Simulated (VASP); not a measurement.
# YS (Fm-3m) in VASP: settings compared, part 7 of 7

VASP 6.6.1.

### Step 105. Equation of state, PBE, 20.03 Å³/atom

File INCAR:

```
PREC = Accurate ; ENCUT = 550
EDIFF = 1E-6 ; ISMEAR = 0
SIGMA = 0.05 ; LREAL = F
LASPH = T ; NELM = 100
ALGO = Normal ; ISIF = 2
LWAVE = F ; LCHARG = F
GGA = PE ; ADDGRID = F
```

File KPOINTS:

```
Automatic mesh
0
Gamma
  12 12 12
```

File POSCAR:

```
YS
1.0
    0.0000000000      2.7159344687      2.7159344687
    2.7159344687      0.0000000000      2.7159344687
    2.7159344687      2.7159344687      0.0000000000
Y S
1 1
Direct
    0.5000000000      0.5000000000      0.5000000000
    0.0000000000      0.0000000000      0.0000000000
```

Potentials or basis: VASP PAW PBE potentials, release 64 (Y_sv, S).

Started as:

```
$ cat potpaw_PBE.64/Y_sv/POTCAR potpaw_PBE.64/S/POTCAR > POTCAR
$ mpirun -np 1 vasp_std > vasp.out
```

Wall time 33 s (1 thread of Intel Xeon Platinum 8488C (Sapphire Rapids), shared host); peak memory 0.21 GiB.

The run converged, but some of its settings lie outside the range that counts as converged, so its numbers aren't taken as properties of the crystal.

Results:

- Free energy: -14.5668 eV
- Pressure: 5.5 GPa
- Band gap on the k mesh: none (metal or under the smearing width)

### Step 106. Equation of state, PBE, 21.27 Å³/atom

INCAR is that of step 105.

KPOINTS is that of step 105.

File POSCAR:

```
YS
1.0
    0.0000000000      2.7708166183      2.7708166183
    2.7708166183      0.0000000000      2.7708166183
    2.7708166183      2.7708166183      0.0000000000
Y S
1 1
Direct
    0.5000000000      0.5000000000      0.5000000000
    0.0000000000      0.0000000000      0.0000000000
```

Started as:

```
$ cat potpaw_PBE.64/Y_sv/POTCAR potpaw_PBE.64/S/POTCAR > POTCAR
$ mpirun -np 1 vasp_std > vasp.out
```

Wall time 32 s (1 thread of Intel Xeon Platinum 8488C (Sapphire Rapids), shared host); peak memory 0.21 GiB.

These settings aren't checked as converged: the numbers below hold their error.

What came out:

| Quantity | Value |
| --- | --- |
| Free energy | -14.6011 eV |
| Pressure | -0.8 GPa |
| Band gap on the k mesh | none (metal or under the smearing width) |

### Step 107. Equation of state, PBE, 20.03 Å³/atom

INCAR: that of step 106 with these lines changed.

```diff
@@ -1,2 +1,2 @@
-PREC = Accurate ; ENCUT = 550
+PREC = Accurate ; ENCUT = 900
 EDIFF = 1E-6 ; ISMEAR = 0
```

File KPOINTS:

```
Automatic mesh
0
Gamma
  10 10 10
```

File POSCAR:

```
YS
1.0
    0.0000000000      2.7159344687      2.7159344687
    2.7159344687      0.0000000000      2.7159344687
    2.7159344687      2.7159344687      0.0000000000
Y S
1 1
Direct
    0.5000000000      0.5000000000      0.5000000000
    0.0000000000      0.0000000000      0.0000000000
```

Started as:

```
$ cat potpaw_PBE.64/Y_sv/POTCAR potpaw_PBE.64/S/POTCAR > POTCAR
$ mpirun -np 1 vasp_std > vasp.out
```

Run time: 46 s. Hardware: 1 thread of Intel Xeon Platinum 8488C (Sapphire Rapids), shared host; peak memory 0.3 GiB.

The run converged, but some of its settings lie outside the range that counts as converged, so its numbers aren't taken as properties of the crystal.

Results:

| Item | Value |
| --- | --- |
| Free energy | -14.5567 eV |
| Pressure | 5.6 GPa |
| Band gap on the k mesh | none (metal or under the smearing width) |

### Step 108. Equation of state, PBE, 21.27 Å³/atom

INCAR is that of step 107.

KPOINTS is that of step 107.

File POSCAR:

```
YS
1.0
    0.0000000000      2.7708166183      2.7708166183
    2.7708166183      0.0000000000      2.7708166183
    2.7708166183      2.7708166183      0.0000000000
Y S
1 1
Direct
    0.5000000000      0.5000000000      0.5000000000
    0.0000000000      0.0000000000      0.0000000000
```

Potentials or basis: VASP PAW PBE potentials, release 64 (Y_sv, S).

Started as:

```
$ cat potpaw_PBE.64/Y_sv/POTCAR potpaw_PBE.64/S/POTCAR > POTCAR
$ mpirun -np 1 vasp_std > vasp.out
```

Wall time 47 s (1 thread of Intel Xeon Platinum 8488C (Sapphire Rapids), shared host); peak memory 0.3 GiB.

These settings aren't checked as converged: the numbers below hold their error.

Results:

```yaml
Free_energy: -14.5919 eV
Pressure: -0.7 GPa
Band_gap_on_the_k_mesh: none (metal or under the smearing width)
```

### Step 109. Equation of state, PBE, 20.03 Å³/atom

INCAR: that of step 108 with these lines changed.

```diff
@@ -1,2 +1,2 @@
-PREC = Accurate ; ENCUT = 900
+PREC = Accurate ; ENCUT = 700
 EDIFF = 1E-6 ; ISMEAR = 0
```

File KPOINTS:

```
Automatic mesh
0
Gamma
  12 12 12
```

File POSCAR:

```
YS
1.0
    0.0000000000      2.7159344687      2.7159344687
    2.7159344687      0.0000000000      2.7159344687
    2.7159344687      2.7159344687      0.0000000000
Y S
1 1
Direct
    0.5000000000      0.5000000000      0.5000000000
    0.0000000000      0.0000000000      0.0000000000
```

Started as:

```
$ cat potpaw_PBE.64/Y_sv/POTCAR potpaw_PBE.64/S/POTCAR > POTCAR
$ mpirun -np 1 vasp_std > vasp.out
```

Wall time 38 s (1 thread of Intel Xeon Platinum 8488C (Sapphire Rapids), shared host); peak memory 0.26 GiB.

These settings aren't checked as converged: the numbers below hold their error.

What came out:

| Quantity | Value |
| --- | --- |
| Free energy | -14.5671 eV |
| Pressure | 5.5 GPa |
| Band gap on the k mesh | none (metal or under the smearing width) |

### Step 110. Equation of state, PBE, 21.27 Å³/atom

INCAR is that of step 109.

KPOINTS is that of step 109.

File POSCAR:

```
YS
1.0
    0.0000000000      2.7708166183      2.7708166183
    2.7708166183      0.0000000000      2.7708166183
    2.7708166183      2.7708166183      0.0000000000
Y S
1 1
Direct
    0.5000000000      0.5000000000      0.5000000000
    0.0000000000      0.0000000000      0.0000000000
```

Started as:

```
$ cat potpaw_PBE.64/Y_sv/POTCAR potpaw_PBE.64/S/POTCAR > POTCAR
$ mpirun -np 1 vasp_std > vasp.out
```

Run time: 42 s. Hardware: 1 thread of Intel Xeon Platinum 8488C (Sapphire Rapids), shared host; peak memory 0.26 GiB.

These settings aren't checked as converged: the numbers below hold their error.

What came out:

* Free energy: -14.6014 eV
* Pressure: -0.7 GPa
* Band gap on the k mesh: none (metal or under the smearing width)
